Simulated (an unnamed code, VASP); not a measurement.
# Cross-check of BaSrZr2O6 between VASP and the unnamed code

Wanted: the spread between two codes on one cell, functional and k mesh. The cell is taken from a series of runs on this material, whose earlier steps may have relaxed, scaled, displaced or heated it; both programs get it as it stands.

Method: plane waves, with VASP 6.6.1 beside it; HSE06, in the unnamed code.

## Step 1: The structure

It takes space group Cmmm (No. 65, orthorhombic). Conventional cell: a = 8.560 Å, b = 8.594 Å, c = 4.228 Å, α = 90.00°, β = 90.00°, γ = 90.00°. Ba has 12 O at 2.89 to 3.17 Å nearest. Sr has 12 O at 2.85 to 3.14 Å nearest. Zr has 6 O at 2.11 to 2.16 Å nearest. Nearest to O lie 2 Zr at 2.11 Å and 2 Ba at 3.03 Å and 2 Sr at 3.03 Å. O has 2 Zr at 2.16 Å and 2 Sr at 2.85 Å and 2 Ba at 3.17 Å nearest. Nearest to O lie 2 Zr at 2.15 Å and 2 Ba at 2.89 Å and 2 Sr at 3.14 Å. Farther neighbours and most contacts between anions are not listed.

Structure file:

```cif
data_structure
_symmetry_space_group_name_H-M 'Cmmm'
_symmetry_Int_Tables_number 65
_cell_length_a 8.5600
_cell_length_b 8.5940
_cell_length_c 4.2279
_cell_angle_alpha 90.000
_cell_angle_beta 90.000
_cell_angle_gamma 90.000
_cell_volume 311.03
loop_
_atom_site_label
_atom_site_type_symbol
_atom_site_symmetry_multiplicity
_atom_site_Wyckoff_symbol
_atom_site_fract_x
_atom_site_fract_y
_atom_site_fract_z
_atom_site_occupancy
Ba1 Ba 2 d 0.00000 0.00000 0.50000 1
Sr1 Sr 2 c 0.50000 0.00000 0.50000 1
Zr1 Zr 4 e 0.25000 0.75000 0.00000 1
O1 O 4 f 0.25000 0.75000 0.50000 1
O2 O 4 g 0.27596 0.00000 0.00000 1
O3 O 4 i 0.50000 0.27083 0.00000 1
```

## Step 2: unnamed code: single point, HSE06

The unnamed code runs on its PAW soft_1 files.

With cell and atoms fixed, the geometry can't cause a difference; cores, projectors, grids and the points listed under the comparison can.

File input.yaml:

```yaml
crystal:
  lattice:
    - [4.280017967, -4.296990117, 0.0]
    - [4.280017967, 4.296990117, 0.0]
    - [0.0, 0.0, 4.22790775]
  atoms:
    - { symbol: Ba, position: [0.0, 0.0, 0.5] }
    - { symbol: Sr, position: [0.5, 0.5, 0.5] }
    - { symbol: Zr, position: [0.5, 0.0, 0.0] }
    - { symbol: Zr, position: [0.0, 0.5, 0.0] }
    - { symbol: O, position: [0.5, 0.0, 0.5] }
    - { symbol: O, position: [0.0, 0.5, 0.5] }
    - { symbol: O, position: [0.2759611197, 0.2759611197, 0.0] }
    - { symbol: O, position: [0.7240388803, 0.7240388803, 0.0] }
    - { symbol: O, position: [0.229173847, 0.770826153, 0.0] }
    - { symbol: O, position: [0.770826153, 0.229173847, 0.0] }
kpoints:
  mp_grid: { grid: [2, 2, 4] }
  band_path:
    path:
      - [0.0, 0.0, 0.0]
      - [-0.5, 0.5, 0.0]
      - [0.0, 0.0, 0.5]
      - [0.49802901, 0.49802901, 0.5]
      - [-0.49802901, 0.50197099, 0.5]
    npoints: 1
hamiltonian:
  xc: hse06
  pseudopotentials: { kind: paw, paw: { folder: soft_1 } }
scf:
  occupations: { method: fixed }
  n_extra_bands: 7
output:
  eigenvalues: true
```

Started as:

```
> dft run input.yaml --threads 2 --pin off --max-ram 92160MiB --backend cuda --events-out ev --progress --plain --runs-dir out --devices 1 --max-vram 13GiB
```

Numbers of over 12 decimals in the logs are rounded to 6 here.

The log of the run:

```text
scf.n_extra_bands = 7 over 40 filled bands (N_el = 80.0): the run solves 47 bands
GPUs: using 1 of 1 available (devices: 1).
Engine: dft, x86_64-unknown-linux-gnu
Pseudopotentials: kind: paw
Pseudopotential: Ba, paw, valence charge 10, recommended cutoff 420 eV (normal), soft_1/Ba.paw
Pseudopotential: Sr, paw, valence charge 10, recommended cutoff 420 eV (normal), soft_1/Sr.paw
Pseudopotential: Zr, paw, valence charge 12, recommended cutoff 420 eV (normal), soft_1/Zr.paw
Pseudopotential: O, paw, valence charge 6, recommended cutoff 420 eV (normal), soft_1/O.paw
Functional definition: HSE06
  parameter a = 0.25
  parameter omega = 0.11/bohr
  exchange = pbe_x - a*pbe_x_sr(omega) + a*exact_x_sr(omega)
  correlation = pbe_c
davidson cushion auto → on  (no smearing: the cushion is to keep the highest requested band from converging to the state above it; pin scf.eigensolver.cushion to override)
device memory: the entry about to start is reckoned to put 1.8 GiB on a device that reports 50.1 GiB free (of which the cap on the GPU budget leaves the run 13.0 GiB)
GPU FFT provider: cuFFT
GPU libraries: cuBLAS 13.8.2, cuFFT 12.4.0, cuSOLVER 12.3.4
Crystal: 10 atoms, lattice volume = 155.513 Å³
Basis set: ecut = 420 eV, 3019 PW (Γ)
Bands: 47, of which v1, the nominal top of the filled ones, is band 40 counted from 1 (39 counted from 0)
Symmetry: 8 space group operations
Space group: Cmmm (ITA 65), of the structure as read, at distance tolerance 5.4e-5 Å
k-points: 9 of 16
Non-local potential: Ba, projectors of the file, l = 0: 3, l = 1: 2, l = 2: 2, l = 3: 2
Non-local potential: Sr, projectors of the file, l = 0: 3, l = 1: 2, l = 2: 2
Non-local potential: Zr, projectors of the file, l = 0: 3, l = 1: 2, l = 2: 2, l = 3: 1
Non-local potential: O, projectors of the file, l = 0: 2, l = 1: 2, l = 2: 1
PAW form: soft (Blöchl's): semilocal exchange-correlation on the pseudo side does not see the compensation charge
PAW frozen core: Ba, regenerated for the run's functional, and the local potential with it (the file was generated under x = pbe(κ = 0.804, μ = 0.219515), c = pbe(β = 0.066725))
PAW frozen core: Sr, regenerated for the run's functional, and the local potential with it (the file was generated under x = pbe(κ = 0.804, μ = 0.219515), c = pbe(β = 0.066725))
PAW frozen core: Zr, regenerated for the run's functional, and the local potential with it (the file was generated under x = pbe(κ = 0.804, μ = 0.219515), c = pbe(β = 0.066725))
PAW frozen core: O, regenerated for the run's functional, and the local potential with it (the file was generated under x = pbe(κ = 0.804, μ = 0.219515), c = pbe(β = 0.066725))
PAW one-centre angular grid: Ba, 194 points (default); XC on 64 Gauss nodes
PAW one-centre angular grid: Sr, 110 points (default); XC on 64 Gauss nodes
PAW one-centre angular grid: Zr, 590 points (default); XC on 64 Gauss nodes
PAW one-centre angular grid: O, 110 points (default); XC on 96 Gauss nodes
Initial density: superposition of atomic densities (chi_scale 0.1, normalization cell, long waves kept (reshape's long-wave potential 0.01 eV rms))
Initial wavefunctions: pseudopotential atomic-orbital guess
GPU buffer pool allocated for 60750 grid points (all kernels)
GPU transforms: local potential and band sums: pruned to the plane-wave sphere, on 45×45×30
Functional: x = pbe(κ = 0.804, μ = 0.219515), c = pbe(β = 0.066725), warm-up for x = pbe(κ = 0.804, μ = 0.219515) + 0.25 (exact − pbe) at short range (hse, ω = 0.207870 Å⁻¹), c = pbe(β = 0.066725); HSE06 as pw.x's `hse` composes it (authors' and Libxc's form: `xc: wpbeh`)
SCF iter   1: F=—  HF=-21283.774322 eV  |F-HF|=—  |Δ(HF+E_count)|=         —  Δρ=4.81e-2  dr2=2.69e0  ethr=1.00e-1  ⟨swp⟩=5.4  Hψ=1302  notcnv=0
preconditioner: auto → none  [insulator: Δε(μ)=2.588 eV  Ē_g=11.896 eV  n_scr=38 (ndim 8)  ℏωp=23.1 eV  f_vac=0.000]
SCF iter   2: F=—  HF=-21283.836532 eV  |F-HF|=—  |Δ(HF+E_count)|=   6.22e-2  Δρ=2.34e-2  dr2=9.02e-1  ethr=3.36e-3  ⟨swp⟩=5.8  Hψ=1261  notcnv=0  defer=3
SCF iter   3: F=—  HF=-21283.902390 eV  |F-HF|=—  |Δ(HF+E_count)|=   6.59e-2  Δρ=2.02e-2  dr2=4.05e-1  ethr=1.13e-3  ⟨swp⟩=5.3  Hψ=1276  notcnv=0  defer=1
iter 4 solved again at ethr=3.02e-5 eV; its pass at ethr=5.06e-4 eV (dr2=2.42e-2 eV) is discarded
SCF iter   4: F=—  HF=-21283.875831 eV  |F-HF|=—  |Δ(HF+E_count)|=   2.66e-2  Δρ=4.17e-3  dr2=2.46e-2  ethr=3.02e-5  ⟨swp⟩=4.4  Hψ=2153  notcnv=0
SCF iter   5: F=—  HF=-21283.879322 eV  |F-HF|=—  |Δ(HF+E_count)|=   3.49e-3  Δρ=1.94e-3  dr2=4.72e-3  ethr=3.02e-5  ⟨swp⟩=4.1  Hψ=1092  notcnv=0  defer=1
SCF iter   6: F=—  HF=-21283.880430 eV  |F-HF|=—  |Δ(HF+E_count)|=   1.11e-3  Δρ=1.31e-3  dr2=2.38e-3  ethr=5.90e-6  ⟨swp⟩=4.2  Hψ=1284  notcnv=0
SCF iter   7: F=-21283.880037 eV  HF=-21283.880057 eV  |F-HF|=1.97e-5  |Δ(HF+E_count)|=   3.73e-4  Δρ=2.39e-4  dr2=6.33e-5  ethr=2.98e-6  ⟨swp⟩=3.0  Hψ=1028  notcnv=0
SCF 1 stopped early in 7 iterations: F = -21283.880037 eV  dr2 = 6.33e-5
  greatest PAW one-centre occupation: 0.997 electrons in one spin orbital (limit 2), on the Zr atom at site 3 (counted from 0), in its partial waves of l = 0
device memory: the entry about to start is reckoned to put 2.5 GiB on a device that reports 46.7 GiB free (of which the cap on the GPU budget leaves the run 13.0 GiB)
GPU FFT provider: cuFFT
GPU libraries: cuBLAS 13.8.2, cuFFT 12.4.0, cuSOLVER 12.3.4
Initial density: handed on by an earlier stage of this run
Initial wavefunctions: those handed on with the density
GPU buffer pool allocated for 60750 grid points (all kernels)
GPU transforms: local potential and band sums: pruned to the plane-wave sphere, on 45×45×30
Functional: x = pbe(κ = 0.804, μ = 0.219515) + 0.25 (exact − pbe) at short range (hse, ω = 0.207870 Å⁻¹), c = pbe(β = 0.066725); HSE06 as pw.x's `hse` composes it (authors' and Libxc's form: `xc: wpbeh`)
Exchange kernel: α = 0.2500, screened, ω = 0.2079 Å⁻¹, Wigner–Seitz truncation, v(0) = 1000.6814 eV·Å³, q-mesh 2×2×4, nearest image of the exchange supercell L = 12.13 Å, pair-density grid 30×30×24, without the augmentation charges, whose exchange is taken in its separable form by FFT convolution over the k-point mesh (sized by the pseudopotential files, 45×45×30 at the most), smooth part of the exact exchange by density-matrix convolution in up to 2.37 GiB of GPU memory as planned if the GPU has room (build and FFT work areas not counted)
Frozen-core exchange: fock
SCF iter   1: F=—  HF=-21295.013101 eV  |F-HF|=—  |Δ(HF+E_count)|=         —  Δρ=1.07e-2  dr2=3.05e-1  ethr=7.91e-7  ⟨swp⟩=8.4  Hψ=2493  notcnv=0
preconditioner: auto → none  [insulator: Δε(μ)=4.892 eV  Ē_g=14.140 eV  n_scr=38 (ndim 8)  ℏωp=23.1 eV  f_vac=0.002]
SCF iter   2: F=—  HF=-21294.917452 eV  |F-HF|=—  |Δ(HF+E_count)|=   9.56e-2  Δρ=3.77e-3  dr2=1.95e-2  ethr=7.91e-7  ⟨swp⟩=7.1  Hψ=2099  notcnv=0
SCF iter   3: F=—  HF=-21294.957077 eV  |F-HF|=—  |Δ(HF+E_count)|=   3.96e-2  Δρ=2.70e-3  dr2=1.34e-2  ethr=7.91e-7  ⟨swp⟩=5.1  Hψ=1738  notcnv=0
SCF iter   4: F=—  HF=-21294.953037 eV  |F-HF|=—  |Δ(HF+E_count)|=   4.04e-3  Δρ=8.42e-4  dr2=1.18e-3  ethr=7.91e-7  ⟨swp⟩=5.0  Hψ=1620  notcnv=0
SCF iter   5: F=—  HF=-21294.952894 eV  |F-HF|=—  |Δ(HF+E_count)|=   1.44e-4  Δρ=2.25e-4  dr2=1.38e-4  ethr=7.91e-7  ⟨swp⟩=4.0  Hψ=1204  notcnv=0
SCF iter   6: F=—  HF=-21294.953888 eV  |F-HF|=—  |Δ(HF+E_count)|=   9.95e-4  Δρ=5.04e-4  dr2=3.71e-4  ethr=5.82e-8  ⟨swp⟩=4.7  Hψ=1570  notcnv=0
SCF iter   7: F=-21294.953781 eV  HF=-21294.953793 eV  |F-HF|=1.19e-5  |Δ(HF+E_count)|=   9.54e-5  Δρ=9.12e-5  dr2=1.49e-5  ethr=5.82e-8  ⟨swp⟩=4.0  Hψ=1381  notcnv=0
SCF 2 stopped early in 7 iterations: F = -21294.953781 eV  dr2 = 1.49e-5
  greatest PAW one-centre occupation: 0.999 electrons in one spin orbital (limit 2), on the Zr atom at site 3 (counted from 0), in its partial waves of l = 0
hybrid outer 1: dexx = +4.793e-2 eV, tail = 8.03e-5 eV
GPU FFT provider: cuFFT
GPU libraries: cuBLAS 13.8.2, cuFFT 12.4.0, cuSOLVER 12.3.4
GPU buffer pool allocated for 60750 grid points (all kernels)
GPU transforms: local potential and band sums: pruned to the plane-wave sphere, on 45×45×30
Exchange kernel: α = 0.2500, screened, ω = 0.2079 Å⁻¹, Wigner–Seitz truncation, v(0) = 1000.6814 eV·Å³, q-mesh 2×2×4, nearest image of the exchange supercell L = 12.13 Å, pair-density grid 30×30×24, without the augmentation charges, whose exchange is taken in its separable form by FFT convolution over the k-point mesh (sized by the pseudopotential files, 45×45×30 at the most), smooth part of the exact exchange by density-matrix convolution in up to 2.37 GiB of GPU memory as planned if the GPU has room (build and FFT work areas not counted)
Frozen-core exchange: fock
SCF iter   1: F=—  HF=-21294.953329 eV  |F-HF|=—  |Δ(HF+E_count)|=         —  Δρ=5.56e-5  dr2=4.37e-6  ethr=5.02e-7  ⟨swp⟩=3.1  Hψ=978  notcnv=0
preconditioner: auto → none  [insulator: Δε(μ)=4.558 eV  Ē_g=13.933 eV  n_scr=38 (ndim 8)  ℏωp=23.1 eV  f_vac=0.004]
iter 2 solved again at ethr=4.13e-10 eV; its pass at ethr=4.94e-9 eV (dr2=3.30e-7 eV) is discarded
SCF iter   2: F=—  HF=-21294.953329 eV  |F-HF|=—  |Δ(HF+E_count)|=   4.96e-7  Δρ=2.28e-5  dr2=4.61e-7  ethr=4.13e-10  ⟨swp⟩=2.3  Hψ=2323  notcnv=0
SCF iter   3: F=—  HF=-21294.953330 eV  |F-HF|=—  |Δ(HF+E_count)|=   1.32e-6  Δρ=1.47e-5  dr2=2.69e-7  ethr=4.13e-10  ⟨swp⟩=5.9  Hψ=1387  notcnv=0  defer=2
SCF iter   4: F=-21294.953330 eV  HF=-21294.953330 eV  |F-HF|=3.93e-9  |Δ(HF+E_count)|=   5.84e-8  Δρ=3.73e-6  dr2=1.22e-8  ethr=3.30e-10  ⟨swp⟩=3.8  Hψ=1094  notcnv=0
SCF 3 converged in 4 iterations: F = -21294.953330 eV  dr2 = 1.22e-8
hybrid outer 2: dexx = +1.475e-6 eV, tail = 4.12e-8 eV, Δε = 3.46e-3 eV (about 9.13e-5 eV left of the loop's levels)
the search or the solves at the SCF's close seem to have found levels that the self-consistency loop had missed (the run counts 3). By its estimate they hold under 1e-12 electrons; where the run keeps them, the occupations were computed again with them
device memory: the entry about to start is reckoned to put 0.9 GiB on a device that reports 36.8 GiB free (of which the cap on the GPU budget leaves the run 13.0 GiB)
NSCF: frozen V_eff on 5 k-points
hybrid SCF converged: 2 outer / 11 inner (+7 warm-up), last move |dexx| = 1.48e-6 eV, tail = 4.12e-8 eV
Stability not checked: this state was not tested for a lower state beside it, because the functional holds exact exchange (a hybrid, or Hartree-Fock), whose exchange loop this test does not read (fock_operator; see scf.lower_state_search)
Free energy (F): -21294.953330 eV
Frozen-core exchange: fock
Harris-Foulkes:  -21294.953330 eV  (|F-HF|=3.93e-9)
Internal energy: -21294.953330 eV  (E = F + TS)
E sigma→0 (E₀):  -21294.953330 eV
Fermi energy:    7.526798 eV
--- Per-component energies (eV) ---
  E_band       = -487.606172
  E_kinetic    = 2031.482843
  E_local      = -4358.557177  (includes V_loc(G=0)·N_el)
  E_nonlocal   = 769.922557
  E_hartree    = 1473.002455
  E_xc         = -894.446954
  E_vxc        = -958.080123  (∫ρ·V_xc dr)
  E_exx        = -221.466963  (= α·E_x^exact, valence–valence)
  E_paw        = -14796.515097  (= ΣΔE_a)
  E_vpaw       = -475.449296  (= ΣTr[D̂ρ^β])
  E_aug_tail   = 0.004468  (compensation charges beyond the density's cutoff)
  E_ewald      = -5296.911047
  E_core_change = -1.468415  (= ΣΔE_core)
  E_smearing   = -0.000000  (= −TS)
  E_closure    = -0.000000  (closes the sum)
  Σ components = -21294.953330   (vs F -21294.953330, Δ=3.64e-12)
--- Band table (eV; the first three rows and the last of 9) ---
  k-point 0: bands = [... 36 lower, 7.1261, 7.1363, 7.1649, 7.3215, 12.0847, 12.1222, 12.1371, 13.6968, ... 3 higher]
  k-point 1: bands = [... 36 lower, 6.9808, 7.0171, 7.0301, 7.4008, 12.3096, 13.2455, 13.2878, 14.4974, ... 3 higher]
  k-point 2: bands = [... 36 lower, 6.9201, 7.4713, 7.5161, 7.5268, 12.5133, 14.5974, 14.5988, 14.9094, ... 3 higher]
  k-point 8: bands = [... 36 lower, 6.4567, 6.6468, 7.4340, 7.4679, 14.1698, 14.3523, 14.5584, 14.6068, ... 3 higher]
```

Run time: 33 s. Hardware: 1 × NVIDIA H100 80GB HBM3 (shared by up to 6 runs) with 2 threads of AMD EPYC 7R13 (Zen 3), shared host; peak memory 1.3 GiB.

(Part 1 of 2 ends here.)

[Lines on the potential files, build, host, timing and source positions are cut from VASP's logs without a mark.]

[Logs are printed without paths, hosts, clocks, repeated set-up lines and the standing remarks that a program may print on its own settings, such as how far it seeks lower states.]

[Hosts, paths, dates, database ids (printed as entryN), source tags and the programs' standing remarks are cut or masked in the printed files.]

[VASP runs that did not converge can be left out without a line of their own.]
